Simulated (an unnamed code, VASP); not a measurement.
# BAs in two plane-wave programs, part 2 of 2

Wanted: the spread between two codes on one cell, functional and k mesh. The structure shown comes from an earlier run, which isn't shown and may have moved the atoms alone.

VASP 6.6.1 and the unnamed code.

So far: Set-up; the unnamed code: elastic constants, PBEsol.

### 3. VASP: elastic constants, PBEsol

Level of this step: PBEsol; plane waves and PAW (B, As) (VASP).

The same cell, functional, mesh and smearing now go to VASP, with its own data sets.

Lines of VASP's logs that name or quote its potential files are left out.

The input, INCAR:

```
SYSTEM = BAs
PREC = Accurate
ENCUT = 500
EDIFF = 1E-08
NELM = 120
ISMEAR = 0
SIGMA = 0.02
LREAL = .FALSE.
ALGO = Normal
GGA = PS
NBANDS = 10
LORBIT = 11
LWAVE = .FALSE.
LCHARG = .FALSE.
ISIF = 3
IBRION = 6
NFREE = 2
POTIM = 0.015
NSW = 1
LASPH = .TRUE.
GGA_COMPAT = .FALSE.
EFERMI = MIDGAP
KPAR = 2
```

The input, POSCAR:

```
BAs
1.0
    0.0000000000      2.4523053973      2.4523053973
    2.4523053973      0.0000000000      2.4523053973
    2.4523053973      2.4523053973      0.0000000000
B As
1 1
Direct
    0.0000000000      0.0000000000      0.0000000000
    0.2500000000      0.2500000000      0.2500000000
```

The input, KPOINTS:

```
Automatic mesh
0
Gamma
2 2 2
0 0 0
```

PAW data sets: B and As (PBE family, release 64).

Run with:

```
$ mpirun -np 2 vasp_std
```

Numbers of over 12 decimals in the logs are rounded to 6 here.

Log:

```text
[banner, memory and clock lines left out]
running    2 mpi-ranks, on    1 nodes
 distrk:  each k-point on    1 cores,    2 groups
 distr:  one band on    1 cores,    1 groups

 POSCAR found type information on POSCAR B As
 POSCAR found :  2 types and       2 ions
|                                                                             |
|               ----> ADVICE to this user running VASP <----                  |
|                                                                             |
|     You enforced a specific xc type in the INCAR file but a different       |
|     [... a line on the potential file left out ...]
|     I HOPE YOU KNOW WHAT YOU ARE DOING!                                     |
|                                                                             |

 LDA part: xc-table for (Slater+PW92), standard interpolation
 POSCAR, INCAR and KPOINTS ok, starting setup
 FFT: planning ... GRIDC
 FFT: planning ... GRID_SOFT
 FFT: planning ... GRID
 WAVECAR not read
 entering main loop
       N       E                     dE             d eps       ncg     rms          rms(c)
DAV:   1     0.154267089242E+02    0.15427E+02   -0.35292E+03    60   0.693E+02
DAV:   2    -0.926474986048E+01   -0.24691E+02   -0.22257E+02    88   0.968E+01
DAV:   3    -0.101177861191E+02   -0.85304E+00   -0.85177E+00    68   0.194E+01
DAV:   4    -0.101203731081E+02   -0.25870E-02   -0.25865E-02    78   0.114E+00
DAV:   5    -0.101203786539E+02   -0.55458E-05   -0.55458E-05    76   0.469E-02    0.505E+00
DAV:   6    -0.944860440456E+01    0.67177E+00   -0.21589E+00    66   0.582E+00    0.247E+00
DAV:   7    -0.935625478452E+01    0.92350E-01   -0.12227E-01    64   0.207E+00    0.117E+00
DAV:   8    -0.933944378962E+01    0.16811E-01   -0.47210E-02    64   0.122E+00    0.179E-01
DAV:   9    -0.934059445832E+01   -0.11507E-02   -0.14692E-03    66   0.210E-01    0.705E-02
DAV:  10    -0.934082223805E+01   -0.22778E-03   -0.33903E-04    64   0.118E-01    0.183E-02
DAV:  11    -0.934082729079E+01   -0.50527E-05   -0.66365E-06    64   0.193E-02    0.946E-03
DAV:  12    -0.934082859831E+01   -0.13075E-05   -0.26813E-06    64   0.102E-02    0.264E-03
DAV:  13    -0.934082859726E+01    0.10532E-08   -0.47633E-08    66   0.171E-03
   1 F= -.93408286E+01 E0= -.93408286E+01  d E =0.000000E+00
[... from here on, the cycles between the ionic steps are left out ...]
   2 F= -.93374610E+01 E0= -.93374610E+01  d E =0.000000E+00
   3 F= -.93335755E+01 E0= -.93335755E+01  d E =0.000000E+00
   8 F= -.93377038E+01 E0= -.93377038E+01  d E =0.000000E+00
   9 F= -.93377038E+01 E0= -.93377038E+01  d E =0.000000E+00
  10 F= -.93377038E+01 E0= -.93377038E+01  d E =0.000000E+00
  11 F= -.93377038E+01 E0= -.93377038E+01  d E =0.000000E+00
  12 F= -.93377038E+01 E0= -.93377038E+01  d E =0.000000E+00
  13 F= -.93377038E+01 E0= -.93377038E+01  d E =0.000000E+00
  14 F= -.93385554E+01 E0= -.93385554E+01  d E =0.000000E+00
  15 F= -.93385554E+01 E0= -.93385554E+01  d E =0.000000E+00
  16 F= -.93385556E+01 E0= -.93385556E+01  d E =0.000000E+00
 Finite differences progress:
  Degree of freedom:   8/  8
  Displacement:        1/  2
  Total:              15/ 16
 bond charge predicted
       N       E                     dE             d eps       ncg     rms          rms(c)
DAV:   1    -0.933827729647E+01    0.27834E-03   -0.38675E-01   114   0.324E+00    0.181E-01
DAV:   2    -0.933864769212E+01   -0.37040E-03   -0.65632E-03   118   0.549E-01    0.961E-02
DAV:   3    -0.933855507551E+01    0.92617E-04   -0.15365E-04   128   0.729E-02    0.201E-02
DAV:   4    -0.933855512213E+01   -0.46620E-07   -0.11494E-05   116   0.205E-02    0.555E-03
DAV:   5    -0.933855562664E+01   -0.50450E-06   -0.77049E-07   124   0.521E-03    0.848E-04
DAV:   6    -0.933855563963E+01   -0.12997E-07   -0.26999E-08   116   0.109E-03    0.349E-04
DAV:   7    -0.933855564163E+01   -0.19984E-08   -0.78284E-09    94   0.546E-04
  17 F= -.93385556E+01 E0= -.93385556E+01  d E =0.000000E+00
 Finite differences progress:
  Degree of freedom:   8/  8
  Displacement:        2/  2
  Total:              16/ 16
```

From OUTCAR (step 3):

```text
ion  position               nearest neighbor table
   1  0.000  0.000  0.000-   2 2.12   2 2.12   2 2.12   2 2.12
   2  0.250  0.250  0.250-   1 2.12   1 2.12   1 2.12   1 2.12

  LATTYP: Found a face centered cubic cell.
 ALAT       =     4.9046107946

 Subroutine GETGRP returns: Found 24 space group operations
 (whereof 24 operations were pure point group operations)

The static configuration has the point symmetry T_d .

 Found      3 irreducible k-points:

   k-points           NKPTS =      3   k-points in BZ     NKDIM =      3   number of bands    NBANDS=     10

   dimension x,y,z NGX =    28 NGY =   28 NGZ =   28
   dimension x,y,z NGXF=    56 NGYF=   56 NGZF=   56

   ENCUT  =  500.0 eV  36.75 Ry    6.06 a.u.   6.32  6.32  6.32*2*pi/ulx,y,z

   NELECT =       8.0000    total number of electrons

 k-points in reciprocal lattice and weights: Automatic mesh
   0.00000000  0.00000000  0.00000000       0.125
   0.50000000  0.00000000  0.00000000       0.500
   0.50000000  0.50000000  0.00000000       0.375

 average (electrostatic) potential at core
       1 -27.2482       2 -48.9313

 E-fermi :   6.1773

 k-point     1 :       0.0000    0.0000    0.0000
  band No.  band energies     occupation
      1      -9.3112      2.00000
      2       5.4190      2.00000
      3       5.5207      2.00000
      4       5.6204      2.00000
      5       8.4645      0.00000
      6       8.5409      0.00000
      7       8.6201      0.00000
      8       9.2445      0.00000
      9      14.3930      0.00000
    ...

 k-point     2 :       0.5000    0.0000    0.0000
  band No.  band energies     occupation
      1      -6.6749      2.00000
      2      -2.8827      2.00000
      3       3.7431      2.00000
      4       3.8480      2.00000
      5       7.6944      0.00000
      6       9.9489      0.00000
      7      10.1054      0.00000
      8      13.9646      0.00000
      9      17.4674      0.00000
    ...

 k-point     3 :       0.5000    0.5000    0.0000
  band No.  band energies     occupation
      1      -5.4994      2.00000
      2      -2.6403      2.00000
      3       1.6596      2.00000
      4       1.6597      2.00000
      5       6.7709      0.00000
      6       6.7941      0.00000
      7      16.1122      0.00000
      8      16.1128      0.00000
      9      17.6518      0.00000
    ...

  Total        0.1270476      0.1310169      0.1310169     -0.0000000      0.1093724      0.0000000
  in kB        6.9011796      7.1167914      7.1167914     -0.0000000      5.9410720      0.0000000
  external PRESSURE =       7.0449208 kB  Pullay stress =       0.0000000 kB

  energy-cutoff  :      500.00
  volume of cell :       29.50
      direct lattice vectors                 reciprocal lattice vectors
     0.000000000  2.452305397  2.452305397    -0.203889777  0.203889777  0.203889777
     2.452305397  0.000000000  2.452305397     0.203889777 -0.203889777  0.203889777
     2.452305397  2.452305397  0.000000000     0.203889777  0.203889777 -0.203889777

 POSITION                                       TOTAL-FORCE (eV/Angst)
 -----------------------------------------------------------------------------------
      0.00000      0.00000      0.00000        -0.303083      0.000000      0.000000
      1.21115      1.22615      1.22615         0.303083      0.000000      0.000000
 -----------------------------------------------------------------------------------
    total drift:                               -0.000030     -0.000000     -0.000000

  FREE ENERGIE OF THE ION-ELECTRON SYSTEM (eV)
  ---------------------------------------------------
  free  energy   TOTEN  =        -9.3385556416 eV

  energy  without entropy=       -9.3385556416  energy(sigma->0) =       -9.33855564

  SYMMETRIZED ELASTIC MODULI (kBar)
 Direction    XX          YY          ZZ          XY          YZ          ZX
 --------------------------------------------------------------------------------
 XX        2556.3702    550.7923    550.7923     -0.0000     -0.0000     -0.0000
 YY         550.7923   2556.3702    550.7923     -0.0000     -0.0000      0.0000
 ZZ         550.7923    550.7923   2556.3702     -0.0000      0.0000     -0.0000
 XY          -0.0000     -0.0000     -0.0000   1509.5213      0.0000      0.0000
 YZ          -0.0000     -0.0000      0.0000      0.0000   1509.5213      0.0000
 ZX          -0.0000      0.0000     -0.0000      0.0000      0.0000   1509.5213
 --------------------------------------------------------------------------------

 Eigenvectors and eigenvalues of the dynamical matrix
 ----------------------------------------------------

   1 f  =   22.862864 THz   143.651613 2PiTHz  762.623063 cm-1    94.553167 meV
             X         Y         Z           dx          dy          dz
      0.000000  0.000000  0.000000     0.934827   -0.000000    0.000000
      1.226153  1.226153  1.226153    -0.355103    0.000000    0.000000

   2 f  =   22.862864 THz   143.651613 2PiTHz  762.623063 cm-1    94.553167 meV
             X         Y         Z           dx          dy          dz
      0.000000  0.000000  0.000000     0.000000    0.934827    0.000000
      1.226153  1.226153  1.226153     0.000000   -0.355103    0.000000

   3 f  =   22.862864 THz   143.651613 2PiTHz  762.623063 cm-1    94.553167 meV
             X         Y         Z           dx          dy          dz
      0.000000  0.000000  0.000000    -0.000000    0.000000   -0.934827
      1.226153  1.226153  1.226153    -0.000000    0.000000    0.355103

   4 f/i=    0.000094 THz     0.000588 2PiTHz    0.003122 cm-1     0.000387 meV
             X         Y         Z           dx          dy          dz
      0.000000  0.000000  0.000000    -0.350871   -0.054539    0.003654
      1.226153  1.226153  1.226153    -0.923686   -0.143576    0.009620

   5 f/i=    0.000094 THz     0.000588 2PiTHz    0.003122 cm-1     0.000387 meV
             X         Y         Z           dx          dy          dz
      0.000000  0.000000  0.000000     0.020377   -0.108481    0.337513
      1.226153  1.226153  1.226153     0.053644   -0.285581    0.888520

   6 f/i=    0.000094 THz     0.000588 2PiTHz    0.003122 cm-1     0.000387 meV
             X         Y         Z           dx          dy          dz
      0.000000  0.000000  0.000000    -0.050721    0.333700    0.110317
      1.226153  1.226153  1.226153    -0.133525    0.878482    0.290416

 ELASTIC MODULI CONTR FROM IONIC RELAXATION (kBar)
 Direction    XX          YY          ZZ          XY          YZ          ZX
 --------------------------------------------------------------------------------
 XX          -0.0000     -0.0000     -0.0000      0.0000      0.0000      0.0000
 YY          -0.0000     -0.0000     -0.0000      0.0000      0.0000     -0.0000
 ZZ          -0.0000     -0.0000     -0.0000      0.0000      0.0000      0.0000
 XY           0.0000      0.0000      0.0000   -142.9040     -0.0000     -0.0000
 YZ           0.0000      0.0000      0.0000     -0.0000   -142.9040      0.0000
 ZX           0.0000     -0.0000      0.0000     -0.0000      0.0000   -142.9040
 --------------------------------------------------------------------------------

 TOTAL ELASTIC MODULI (kBar)
 Direction    XX          YY          ZZ          XY          YZ          ZX
 --------------------------------------------------------------------------------
 XX        2556.3702    550.7923    550.7923      0.0000     -0.0000      0.0000
 YY         550.7923   2556.3702    550.7923      0.0000      0.0000     -0.0000
 ZZ         550.7923    550.7923   2556.3702      0.0000      0.0000      0.0000
 XY           0.0000      0.0000      0.0000   1366.6173     -0.0000     -0.0000
 YZ          -0.0000      0.0000      0.0000     -0.0000   1366.6173      0.0000
 ZX           0.0000     -0.0000      0.0000     -0.0000      0.0000   1366.6173
 --------------------------------------------------------------------------------

 total charge
# of ion       s       p       d       tot
------------------------------------------
    1        0.523   1.249   0.000   1.772
    2        1.097   1.752   0.068   2.918
--------------------------------------------------
tot          1.620   3.001   0.068   4.690

[... 2 further parts left out ...]
```

CONTCAR:

```
BAs
   1.00000000000000
     0.0000000000000000    2.4523053973000000    2.4523053973000000
     2.4523053973000000    0.0000000000000000    2.4523053973000000
     2.4523053973000000    2.4523053973000000    0.0000000000000000
  B               As
     1     1
Direct
     0.0000000000000000    0.0000000000000000    0.0000000000000000
     0.2530583466513826    0.2469416533486174    0.2469416533486174
```

Levels, forces or a CONTCAR printed for this step are those of its last displaced cell, not of the structure at rest.

### 4. Comparison

Known differences besides the potentials themselves: the data sets hold 18 valence electrons in the unnamed code (on its default PAW (the set named soft_2) files) and 8 in VASP; the cutoff is 420 eV in the unnamed code and 500 eV in VASP; the unnamed code makes its cores anew for this functional, VASP keeps those of its PBE data sets; VASP takes each elastic constant from one size of strain, the unnamed code from those that its log lists. Total energies have different zeros and are not compared.

The two programs side by side:

```
 quantity  unnamed  VASP  difference
C11 (GPa)   253.1  255.6     -1.01 %
C22 (GPa)   253.1  255.6     -1.01 %
C33 (GPa)   253.1  255.6     -1.01 %
C12 (GPa)    52.1   55.1     -5.40 %
C13 (GPa)    52.1   55.1     -5.40 %
C23 (GPa)    52.1   55.1     -5.40 %
C44 (GPa)   136.0  136.7     -0.49 %
C55 (GPa)   136.0  136.7     -0.49 %
C66 (GPa)   136.0  136.7     -0.49 %
```

### 5. Summary of results

```yaml
difference_in_c12_elastic_constants_pbesol: -5.4 %
```

What this shows: The difference in C12 is -5.4 % (elastic constants, PBEsol), beyond the 5 % picked in this series as the mark of a large difference. The data sets hold unlike numbers of valence electrons (18 in the unnamed code and 8 in VASP), so part of the differences may come from the potentials. Such differences can come from data sets, numerical settings and the points named under the comparisons, not from the functional's error against experiment.

[Lines on the potential files, build, host, timing and source positions are cut from VASP's logs without a mark.]

[Logs are printed without paths, hosts, clocks, repeated set-up lines and the standing remarks that a program may print on its own settings, such as how far it seeks lower states.]

[Hosts, paths, dates, database ids (printed as entryN), source tags and the programs' standing remarks are cut or masked in the printed files.]

[VASP runs that did not converge can be left out without a line of their own.]
